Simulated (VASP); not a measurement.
# FeSb2: cell size against the level of theory, part 2 of 3

How close do the usual functionals come to the cell of FeSb2? The start is a cell from a database of measured crystal structures.

VASP 6.6.1, plane waves and PAW; the level of theory is named at each step.

Still holding for the runs below: The k-mesh is coarse for a metal.

So far. Step 2 (Relaxation with PBEsol): It ends with a largest force of 0.004 eV/Å and a pressure of 0.04 GPa. The volume lies -4.6 % from that of the database's start, which holds the thermal and zero-point expansion of its experiment. The conventional cell has a = 5.777, b = 6.427 and c = 3.118 Å. The moments are lost on the way, which shrinks a magnet's cell; a magnetic solution may have been missed.

## 3. Relaxation with LDA

This step: LDA, spin-polarised from a ferromagnetic start; plane waves and PAW (Fe, Sb) (VASP 6.6.1).

LDA, the lowest rung, knows the local density alone.

The input, INCAR:

```
SYSTEM = FeSb2
PREC = Accurate
ENCUT = 520
EDIFF = 1E-06
NELM = 100
ISMEAR = -1
SIGMA = 0.05
LREAL = .FALSE.
ALGO = Normal
GGA = CA
NBANDS = 31
ISPIN = 2
MAGMOM = 3 3 0 0 0 0
LASPH = .TRUE.
LMAXMIX = 4
LORBIT = 11
LWAVE = .FALSE.
LCHARG = .FALSE.
KPAR = 2
IBRION = 2
NSW = 60
ISIF = 3
EDIFFG = -0.01
```

The input, POSCAR:

```
FeSb2
1.0
    5.8230000000      0.0000000000      0.0000000000
    0.0000000000      6.5230000000      0.0000000000
    0.0000000000      0.0000000000      3.1940000000
Fe Sb
2 4
Direct
    0.0000000000      0.0000000000      0.0000000000
    0.5000000000      0.5000000000      0.5000000000
    0.1882000000      0.6437000000      0.0000000000
    0.8118000000      0.3563000000      0.0000000000
    0.6882000000      0.8563000000      0.5000000000
    0.3118000000      0.1437000000      0.5000000000
```

The input, KPOINTS:

```
Automatic mesh
0
Gamma
4 4 7
0 0 0
```

Potentials, in the order of the species: Fe and Sb (PBE family, release 64).

Command:

```
$ mpirun -np 2 vasp_std
```

Log:

```text
[banner, memory and clock lines left out]
running    2 mpi-ranks, on    1 nodes
 distrk:  each k-point on    1 cores,    2 groups
 distr:  one band on    1 cores,    1 groups

 POSCAR found type information on POSCAR FeSb
 POSCAR found :  2 types and       6 ions
 [... a notice as in an earlier step ...]

 LDA part: xc-table for (Slater(with rela. corr.)+CA(PZ))
 , standard interpolation
 POSCAR, INCAR and KPOINTS ok, starting setup
 FFT: planning ... GRIDC
 FFT: planning ... GRID_SOFT
 FFT: planning ... GRID
 WAVECAR not read
 entering main loop
       N       E                     dE             d eps       ncg     rms          rms(c)
DAV:   1     0.223457679673E+03    0.22346E+03   -0.13345E+04  4464   0.105E+03
DAV:   2    -0.233924012912E+02   -0.24685E+03   -0.23266E+03  4618   0.248E+02
DAV:   3    -0.398030215715E+02   -0.16411E+02   -0.15467E+02  5646   0.741E+01
DAV:   4    -0.403062738056E+02   -0.50325E+00   -0.50075E+00  5189   0.131E+01
DAV:   5    -0.403220359931E+02   -0.15762E-01   -0.15759E-01  5914   0.260E+00    0.187E+01
DAV:   6    -0.529080295411E+02   -0.12586E+02   -0.38846E+01  5362   0.967E+01    0.390E+01
DAV:   7    -0.383917757791E+02    0.14516E+02   -0.26614E+01  5611   0.850E+01    0.586E+00
DAV:   8    -0.385515376119E+02   -0.15976E+00   -0.25845E+00  5415   0.750E+00    0.422E+00
DAV:   9    -0.384989268836E+02    0.52611E-01   -0.25799E-01  5997   0.567E+00    0.229E+00
DAV:  10    -0.385051225253E+02   -0.61956E-02   -0.49121E-02  6973   0.221E+00    0.170E+00
DAV:  11    -0.385062481512E+02   -0.11256E-02   -0.86940E-02  6733   0.308E+00    0.766E-01
DAV:  12    -0.385027345315E+02    0.35136E-02   -0.13936E-02  6644   0.113E+00    0.185E-01
DAV:  13    -0.385028538670E+02   -0.11934E-03   -0.58128E-04  6887   0.194E-01    0.156E-01
DAV:  14    -0.385028845083E+02   -0.30641E-04   -0.98650E-05  6668   0.930E-02    0.906E-02
DAV:  15    -0.385029084771E+02   -0.23969E-04   -0.68534E-05  6762   0.753E-02    0.467E-02
DAV:  16    -0.385029258903E+02   -0.17413E-04   -0.25122E-05  6821   0.517E-02    0.264E-02
DAV:  17    -0.385029325404E+02   -0.66501E-05   -0.13010E-05  6115   0.376E-02    0.109E-02
DAV:  18    -0.385029335754E+02   -0.10351E-05   -0.21769E-06  3005   0.130E-02    0.678E-03
DAV:  19    -0.385029340337E+02   -0.45824E-06   -0.19539E-06  3025   0.128E-02
   1 F= -.38502934E+02 E0= -.38491031E+02  d E =-.385029E+02  mag=    -0.0000
 curvature:   0.00 expect dE= 0.000E+00 dE for cont linesearch  0.000E+00
 trial: gam= 0.00000 g(F)=  0.321E-01 g(S)=  0.654E+00 ort = 0.000E+00 (trialstep = 0.100E+01)
 search vector abs. value=  0.686E+00
 bond charge predicted
       N       E                     dE             d eps       ncg     rms          rms(c)
DAV:   1    -0.435311141853E+02   -0.50282E+01   -0.63515E+01  5094   0.920E+01    0.228E+01
DAV:   2    -0.641641338267E+02   -0.20633E+02   -0.80609E+01  5188   0.137E+02    0.468E+01
DAV:   3    -0.384127191327E+02    0.25751E+02   -0.42152E+01  5542   0.119E+02    0.721E+00
DAV:   4    -0.386660047708E+02   -0.25329E+00   -0.53210E+00  6094   0.126E+01    0.464E+00
DAV:   5    -0.385158249593E+02    0.15018E+00   -0.27020E-01  6358   0.658E+00    0.307E+00
DAV:   6    -0.385024177824E+02    0.13407E-01   -0.38840E-02  6771   0.192E+00    0.153E+00
DAV:   7    -0.384880056270E+02    0.14412E-01   -0.44301E-02  5810   0.291E+00    0.751E-01
DAV:   8    -0.384874064156E+02    0.59921E-03   -0.21850E-03  5910   0.426E-01    0.428E-01
DAV:   9    -0.384869873809E+02    0.41903E-03   -0.55400E-04  6953   0.263E-01    0.153E-01
DAV:  10    -0.384869547625E+02    0.32618E-04   -0.58696E-05  7079   0.488E-02    0.834E-02
DAV:  11    -0.384869462568E+02    0.85057E-05   -0.30359E-06  4153   0.175E-02    0.498E-02
DAV:  12    -0.384869403437E+02    0.59131E-05   -0.10296E-05  6459   0.349E-02    0.502E-03
DAV:  13    -0.384869404626E+02   -0.11890E-06   -0.13387E-06  2740   0.660E-03
   2 F= -.38486940E+02 E0= -.38479686E+02  d E =0.159936E-01  mag=    -0.0000
[... from here on, the cycles between the ionic steps are left out ...]
   3 F= -.38684819E+02 E0= -.38675545E+02  d E =-.181885E+00  mag=    -0.0000
   4 F= -.38684838E+02 E0= -.38675614E+02  d E =-.181904E+00  mag=     0.0000
   5 F= -.38699504E+02 E0= -.38690932E+02  d E =-.146657E-01  mag=     0.0000
   6 F= -.38700294E+02 E0= -.38691901E+02  d E =-.154563E-01  mag=    -0.0000
   7 F= -.38700933E+02 E0= -.38692202E+02  d E =-.638217E-03  mag=    -0.0000
   8 F= -.38700975E+02 E0= -.38692316E+02  d E =-.680716E-03  mag=     0.0000
   9 F= -.38701117E+02 E0= -.38692288E+02  d E =-.142047E-03  mag=    -0.0000
  10 F= -.38701135E+02 E0= -.38692350E+02  d E =-.159398E-03  mag=    -0.0000
 curvature:  -0.41 expect dE=-0.452E-04 dE for cont linesearch -0.152E-09
 trial: gam= 0.17436 g(F)=  0.247E-04 g(S)=  0.864E-04 ort = 0.495E-06 (trialstep = 0.873E+00)
 search vector abs. value=  0.131E-03
 bond charge predicted
       N       E                     dE             d eps       ncg     rms          rms(c)
DAV:   1    -0.387012533141E+02   -0.11791E-03   -0.28666E-03  5236   0.341E-01    0.759E-02
DAV:   2    -0.387014595651E+02   -0.20625E-03   -0.10052E-03  5652   0.457E-01    0.160E-01
DAV:   3    -0.387011887808E+02    0.27078E-03   -0.59404E-04  5416   0.367E-01    0.229E-02
DAV:   4    -0.387011809606E+02    0.78202E-05   -0.34078E-05  5215   0.360E-02    0.819E-03
DAV:   5    -0.387011799994E+02    0.96122E-06   -0.29987E-06  4046   0.186E-02
  11 F= -.38701180E+02 E0= -.38692329E+02  d E =-.454345E-04  mag=    -0.0000
 trial-energy change:   -0.000045  1 .order   -0.000045   -0.000097    0.000008
 step:   0.8066(harm=  0.8066)  dis= 0.00061  next Energy=   -38.701179 (dE=-0.449E-04)
 reached required accuracy - stopping structural energy minimisation
```

The job ended after 17 min (2 MPI ranks of AMD EPYC 7R43, shared host; peak memory 0.61 GiB; 35 min of CPU time).

Parts of OUTCAR (step 3):

```text
 Found     36 irreducible k-points:

   NELECT =      36.0000    total number of electrons

 E-fermi :   8.8982

 spin component 1
 k-point     1 :       0.0000    0.0000    0.0000
  band No.  band energies     occupation
    ...
     14       7.7287      1.00000
     15       8.2610      1.00000
     16       8.5368      0.99928
     17       8.5657      0.99871
     18       8.6565      0.99210
     19      10.0399      0.00000
     20      11.3208      0.00000
     21      12.8765      0.00000
     22      13.3613      0.00000
     23      13.4307      0.00000
    ...

 k-point     2 :       0.2500    0.0000    0.0000
  band No.  band energies     occupation
    ...
     14       7.8914      1.00000
     15       8.4990      0.99966
     16       8.5084      0.99959
     17       8.5415      0.99920
     18       8.5504      0.99905
     19      10.4272      0.00000
     20      11.7921      0.00000
     21      11.9599      0.00000
     22      12.8374      0.00000
     23      13.3599      0.00000
    ...

 k-point     3 :       0.5000    0.0000    0.0000
  band No.  band energies     occupation
    ...
     14       7.7227      1.00000
     15       8.4377      0.99990
     16       8.4377      0.99990
     17       8.5026      0.99963
     18       8.5026      0.99963
     19      11.6249      0.00000
     20      11.6249      0.00000
     21      12.5751      0.00000
     22      12.5751      0.00000
     23      13.0078      0.00000
    ...

 k-point     4 :       0.0000    0.2500    0.0000
  band No.  band energies     occupation
    ...
     14       7.7309      1.00000
     15       8.4536      0.99986
     16       8.5094      0.99958
     17       8.5181      0.99950
     18       8.6338      0.99498
     19      10.2308      0.00000
     20      11.1060      0.00000
     21      11.6633      0.00000
     22      12.7021      0.00000
     23      12.9948      0.00000
    ...

  Total        0.0033710     -0.0165433      0.0009064      0.0000000      0.0000000      0.0000000
  in kB        0.0474532     -0.2328781      0.0127596      0.0000000      0.0000000      0.0000000
  external PRESSURE =      -0.0575551 kB  Pullay stress =       0.0000000 kB

  energy-cutoff  :      520.00
  volume of cell :      113.82
      direct lattice vectors                 reciprocal lattice vectors
     5.739027301 -0.000000000  0.000000000     0.174245555  0.000000000  0.000000000
    -0.000000000  6.385051965  0.000000000     0.000000000  0.156615797  0.000000000
     0.000000000  0.000000000  3.105999200     0.000000000  0.000000000  0.321957585

 POSITION                                       TOTAL-FORCE (eV/Angst)
 -----------------------------------------------------------------------------------
      5.73903     -0.00000      0.00000         0.000000      0.000000      0.000000
      2.86951      3.19253      1.55300         0.000000      0.000000      0.000000
      1.10369      4.12894      3.10600         0.000502      0.001100      0.000000
      4.63534      2.25611      0.00000        -0.000502     -0.001100     -0.000000
      3.97320      5.44863      1.55300         0.000502     -0.001100      0.000000
      1.76582      0.93642      1.55300        -0.000502      0.001100     -0.000000
 -----------------------------------------------------------------------------------
    total drift:                                0.000000     -0.000000      0.000000

  FREE ENERGIE OF THE ION-ELECTRON SYSTEM (eV)
  ---------------------------------------------------
  free  energy   TOTEN  =       -38.7011799994 eV

  energy  without entropy=      -38.6834785091  energy(sigma->0) =      -38.69232925

 total charge
# of ion       s       p       d       tot
------------------------------------------
    1        0.403   0.516   6.556   7.476
    2        0.403   0.516   6.556   7.476
    3        1.164   1.263   0.072   2.499
    4        1.164   1.263   0.072   2.499
    5        1.164   1.263   0.072   2.499
    6        1.164   1.263   0.072   2.499
--------------------------------------------------
tot          5.465   6.084  13.401  24.949

 magnetization (x)
# of ion       s       p       d       tot
------------------------------------------
    1       -0.000  -0.000  -0.000  -0.000
    2       -0.000  -0.000  -0.000  -0.000
    3        0.000   0.000   0.000   0.000
    4        0.000   0.000   0.000   0.000
    5        0.000   0.000   0.000   0.000
    6        0.000   0.000   0.000   0.000
--------------------------------------------------
tot          0.000   0.000  -0.000  -0.000

[... 9 parts as in an earlier step ...]

[... 4 further parts left out ...]
```

CONTCAR:

```
FeSb2
   1.00000000000000
     5.7390273005599264   -0.0000000000000000    0.0000000000000000
    -0.0000000000000000    6.3850519645288255    0.0000000000000000
     0.0000000000000000    0.0000000000000000    3.1059992001491432
  Fe              Sb
     2     4
Direct
     1.0000000000000000    0.0000000000000000    0.0000000000000000
     0.5000000000000000    0.5000000000000000    0.5000000000000000
     0.1923130826223614    0.6466577726066525    1.0000000000000000
     0.8076869173776386    0.3533422273933474    0.0000000000000000
     0.6923130826223614    0.8533422273933475    0.5000000000000000
     0.3076869173776387    0.1466577726066526    0.5000000000000000
```

The PAW data sets were made with PBE, though LDA sets exist; this is a small mismatch.

Relaxation path:

| step | energy less that of the first step (eV) | largest force (eV/Å) | pressure (GPa) | volume (Å³) |
| --- | --- | --- | --- | --- |
| 1 | 0.0000 | 0.4080 | -6.87 | 121.32 |
| 2 | 0.0160 | 0.2134 | 9.80 | 106.72 |
| 3 | -0.1819 | 0.2918 | 0.18 | 113.80 |
| 4 | -0.1819 | 0.2892 | 0.30 | 113.65 |
| 5 | -0.1966 | 0.0920 | 0.17 | 113.64 |
| 6 | -0.1974 | 0.0420 | 0.19 | 113.63 |
| 7 | -0.1980 | 0.0214 | -0.20 | 113.98 |
| 8 | -0.1980 | 0.0222 | -0.15 | 113.91 |
| 9 | -0.1982 | 0.0088 | 0.04 | 113.75 |
| 10 | -0.1982 | 0.0113 | 0.03 | 113.79 |
| 11 | -0.1982 | 0.0012 | -0.01 | 113.82 |

| conventional cell, symmetrised | before | after | change |
| --- | --- | --- | --- |
| a (Å) | 5.823 | 5.739 | -1.4 % |
| b (Å) | 6.523 | 6.385 | -2.1 % |
| c (Å) | 3.194 | 3.106 | -2.8 % |
| volume (Å³/atom) | 20.22 | 18.97 | -6.2 % |

The atoms that moved most (Å, as changes of fractional coordinates times the final cell):

| atom | dx | dy | dz | length |
| --- | --- | --- | --- | --- |
| Sb6 | -0.024 | 0.019 | 0.000 | 0.030 |
| Sb4 | -0.024 | -0.019 | 0.000 | 0.030 |
| Sb5 | 0.024 | -0.019 | 0.000 | 0.030 |
| Sb3 | 0.024 | 0.019 | 0.000 | 0.030 |

Final coordinates:

```xyz
6
Lattice="5.7390 0.0000 0.0000 0.0000 6.3851 0.0000 0.0000 0.0000 3.1060" Properties=species:S:1:pos:R:3 pbc="T T T"
Fe    0.0000    0.0000    0.0000
Fe    2.8695    3.1925    1.5530
Sb    1.1037    4.1289    0.0000
Sb    4.6353    2.2561    0.0000
Sb    3.9732    5.4486    1.5530
Sb    1.7658    0.9364    1.5530
```

This step gave:

* free energy (TOTEN): -38.70 eV
* energy at zero smearing: -38.69 eV
* Fermi energy: 8.898 eV
* pressure: -0.005756 GPa
* SCF cycles over all ionic steps: 91

It ends at 18.97 Å³/atom, -6.2 % from the start, with -0.01 GPa left. The conventional cell has a = 5.739, b = 6.385 and c = 3.106 Å. The moments are lost on the way, which shrinks a magnet's cell; a magnetic solution may have been missed.

## 4. Relaxation with PBE

This step: PBE, spin-polarised from a ferromagnetic start; plane waves and PAW (Fe, Sb) (VASP 6.6.1).

PBE, the usual starting point, adds the gradient of the density.

Changes to INCAR since step 3:

```diff
@@ -9,3 +9,3 @@
 ALGO = Normal
-GGA = CA
+GGA = PE
 NBANDS = 31
```

POSCAR is that of step 3.

KPOINTS is that of step 3.

Command:

```
$ mpirun -np 2 vasp_std
```

Log:

```text
[banner, memory and clock lines left out]
running    2 mpi-ranks, on    1 nodes
[...]
LDA part: xc-table for (Slater+PW92), standard interpolation
 POSCAR, INCAR and KPOINTS ok, starting setup
[...]
entering main loop
       N       E                     dE             d eps       ncg     rms          rms(c)
DAV:   1     0.227283380754E+03    0.22728E+03   -0.13353E+04  4464   0.105E+03
DAV:   2    -0.179520995463E+02   -0.24524E+03   -0.23126E+03  4625   0.248E+02
DAV:   3    -0.341751096992E+02   -0.16223E+02   -0.15287E+02  5654   0.735E+01
DAV:   4    -0.346719216785E+02   -0.49681E+00   -0.49430E+00  5218   0.130E+01
[...]
DAV:  18    -0.331924111064E+02   -0.87310E-05   -0.38588E-05  6951   0.561E-02    0.117E-02
DAV:  19    -0.331924127577E+02   -0.16513E-05   -0.41472E-06  4446   0.213E-02    0.372E-03
DAV:  20    -0.331924132414E+02   -0.48370E-06   -0.90407E-07  2644   0.908E-03
   1 F= -.33192413E+02 E0= -.33164436E+02  d E =-.331924E+02  mag=     1.5693
[... from here on, the cycles between the ionic steps are left out ...]
   2 F= -.33225899E+02 E0= -.33200096E+02  d E =-.334861E-01  mag=     1.6956
   3 F= -.33228147E+02 E0= -.33203092E+02  d E =-.357341E-01  mag=     1.7218
   4 F= -.33251888E+02 E0= -.33229738E+02  d E =-.237408E-01  mag=     1.7450
   5 F= -.33259656E+02 E0= -.33239403E+02  d E =-.315088E-01  mag=     1.7722
   6 F= -.33259670E+02 E0= -.33239487E+02  d E =-.315227E-01  mag=     1.7732
   7 F= -.33260611E+02 E0= -.33240791E+02  d E =-.941268E-03  mag=     1.7823
   8 F= -.33260614E+02 E0= -.33240833E+02  d E =-.944007E-03  mag=     1.7831
   9 F= -.33260615E+02 E0= -.33240820E+02  d E =-.944940E-03  mag=     1.7830
  10 F= -.33260615E+02 E0= -.33240809E+02  d E =-.944692E-03  mag=     1.7827
  11 F= -.33260671E+02 E0= -.33240841E+02  d E =-.558336E-04  mag=     1.7832
 trial-energy change:   -0.000056  1 .order   -0.000049   -0.000063   -0.000036
 step:   1.1956(harm=  1.9095)  dis= 0.00062  next Energy=   -33.260679 (dE=-0.640E-04)
 reached required accuracy - stopping structural energy minimisation
```

Elapsed: 15 min, on 2 MPI ranks; peak memory 0.75 GiB; 29 min of CPU time.

Parts of OUTCAR (step 4):

```text
  Total       -0.0270486      0.0289910      0.0149849      0.0000000      0.0000000      0.0000000
  in kB       -0.3502161      0.3753660      0.1940198      0.0000000      0.0000000      0.0000000
  external PRESSURE =       0.0730566 kB  Pullay stress =       0.0000000 kB

 POSITION                                       TOTAL-FORCE (eV/Angst)
 -----------------------------------------------------------------------------------
      0.00000      0.00000      0.00000         0.000000      0.000000      0.000000
      2.88454      3.25191      1.64897         0.000000      0.000000      0.000000
      1.14397      4.19628      0.00000        -0.006299      0.005545     -0.000000
      4.62511      2.30753      3.29795         0.006299     -0.005545      0.000000
      4.02851      5.55944      1.64897        -0.006299     -0.005545      0.000000
      1.74057      0.94437      1.64897         0.006299      0.005545     -0.000000
 -----------------------------------------------------------------------------------
    total drift:                                0.000000      0.000000     -0.000000

  FREE ENERGIE OF THE ION-ELECTRON SYSTEM (eV)
  ---------------------------------------------------
  free  energy   TOTEN  =       -33.2606705860 eV

  energy  without entropy=      -33.2210117962  energy(sigma->0) =      -33.24084119

 magnetization (x)
# of ion       s       p       d       tot
------------------------------------------
    1        0.009   0.002   1.022   1.034
    2        0.009   0.002   1.022   1.034
    3       -0.003  -0.032  -0.002  -0.038
    4       -0.003  -0.032  -0.002  -0.038
    5       -0.003  -0.032  -0.002  -0.038
    6       -0.003  -0.032  -0.002  -0.038
--------------------------------------------------
tot          0.006  -0.124   2.036   1.918

[... 2 parts as in an earlier step ...]

[... 2 further parts left out ...]
[key lines of the parts left out:]
E-fermi :   8.1679
```

The magnetic state follows from one typed start and may not be the lowest.

Step by step:

| step | energy less that of the first step (eV) | largest force (eV/Å) | pressure (GPa) | volume (Å³) |
| --- | --- | --- | --- | --- |
| 1 | 0.0000 | 0.4024 | 1.15 | 121.32 |
| 2 | -0.0335 | 0.2345 | -0.68 | 123.88 |
| 3 | -0.0357 | 0.1828 | -1.32 | 124.79 |
| 4 | -0.0595 | 0.0717 | -0.61 | 124.17 |
| 5 | -0.0672 | 0.0483 | 0.10 | 123.60 |
| 6 | -0.0673 | 0.0525 | 0.11 | 123.58 |
| 7 | -0.0682 | 0.0141 | 0.03 | 123.76 |
| 8 | -0.0682 | 0.0102 | -0.01 | 123.78 |
| 9 | -0.0682 | 0.0111 | -0.02 | 123.77 |
| 10 | -0.0682 | 0.0123 | -0.02 | 123.77 |
| 11 | -0.0683 | 0.0084 | 0.01 | 123.74 |

| conventional cell, symmetrised | before | after | change |
| --- | --- | --- | --- |
| a (Å) | 5.823 | 5.769 | -0.9 % |
| b (Å) | 6.523 | 6.504 | -0.3 % |
| c (Å) | 3.194 | 3.298 | +3.3 % |
| volume (Å³/atom) | 20.22 | 20.62 | +2.0 % |

The atoms that moved most (Å, as changes of fractional coordinates times the final cell):

| atom | dx | dy | dz | length |
| --- | --- | --- | --- | --- |
| Sb6 | -0.058 | 0.010 | 0.000 | 0.059 |
| Sb3 | 0.058 | 0.010 | 0.000 | 0.059 |
| Sb4 | -0.058 | -0.010 | 0.000 | 0.059 |
| Sb5 | 0.058 | -0.010 | 0.000 | 0.059 |

Final coordinates:

```cif
data_structure
_symmetry_space_group_name_H-M 'P 1'
_symmetry_Int_Tables_number 1
_cell_length_a 5.7691
_cell_length_b 6.5038
_cell_length_c 3.2979
_cell_angle_alpha 90.000
_cell_angle_beta 90.000
_cell_angle_gamma 90.000
_cell_volume 123.74
loop_
_atom_site_label
_atom_site_type_symbol
_atom_site_fract_x
_atom_site_fract_y
_atom_site_fract_z
_atom_site_occupancy
Fe1 Fe 0.00000 0.00000 0.00000 1
Fe2 Fe 0.50000 0.50000 0.50000 1
Sb3 Sb 0.19829 0.64520 0.00000 1
Sb4 Sb 0.80171 0.35480 0.00000 1
Sb5 Sb 0.69829 0.85480 0.50000 1
Sb6 Sb 0.30171 0.14520 0.50000 1
```

It ends at 20.62 Å³/atom, +2.0 % from the start, with 0.01 GPa left. The conventional cell has a = 5.769, b = 6.504 and c = 3.298 Å. The largest moment is 1.03 μB.

[end of part 2 of 3]

[Lines on the potential files, build, host, timing and source positions are cut from VASP's logs without a mark.]

[Logs are printed without paths, hosts, clocks, repeated set-up lines and the standing remarks that a program may print on its own settings, such as how far it seeks lower states.]

[Hosts, paths, dates, database ids (printed as entryN), source tags and the programs' standing remarks are cut or masked in the printed files.]

[A measured line is paired with the nearest computed mode of its activity, which favours agreement.]

[In band tables of VASP the shares of atoms and orbitals are scaled to a sum of 1 inside the atoms' spheres.]
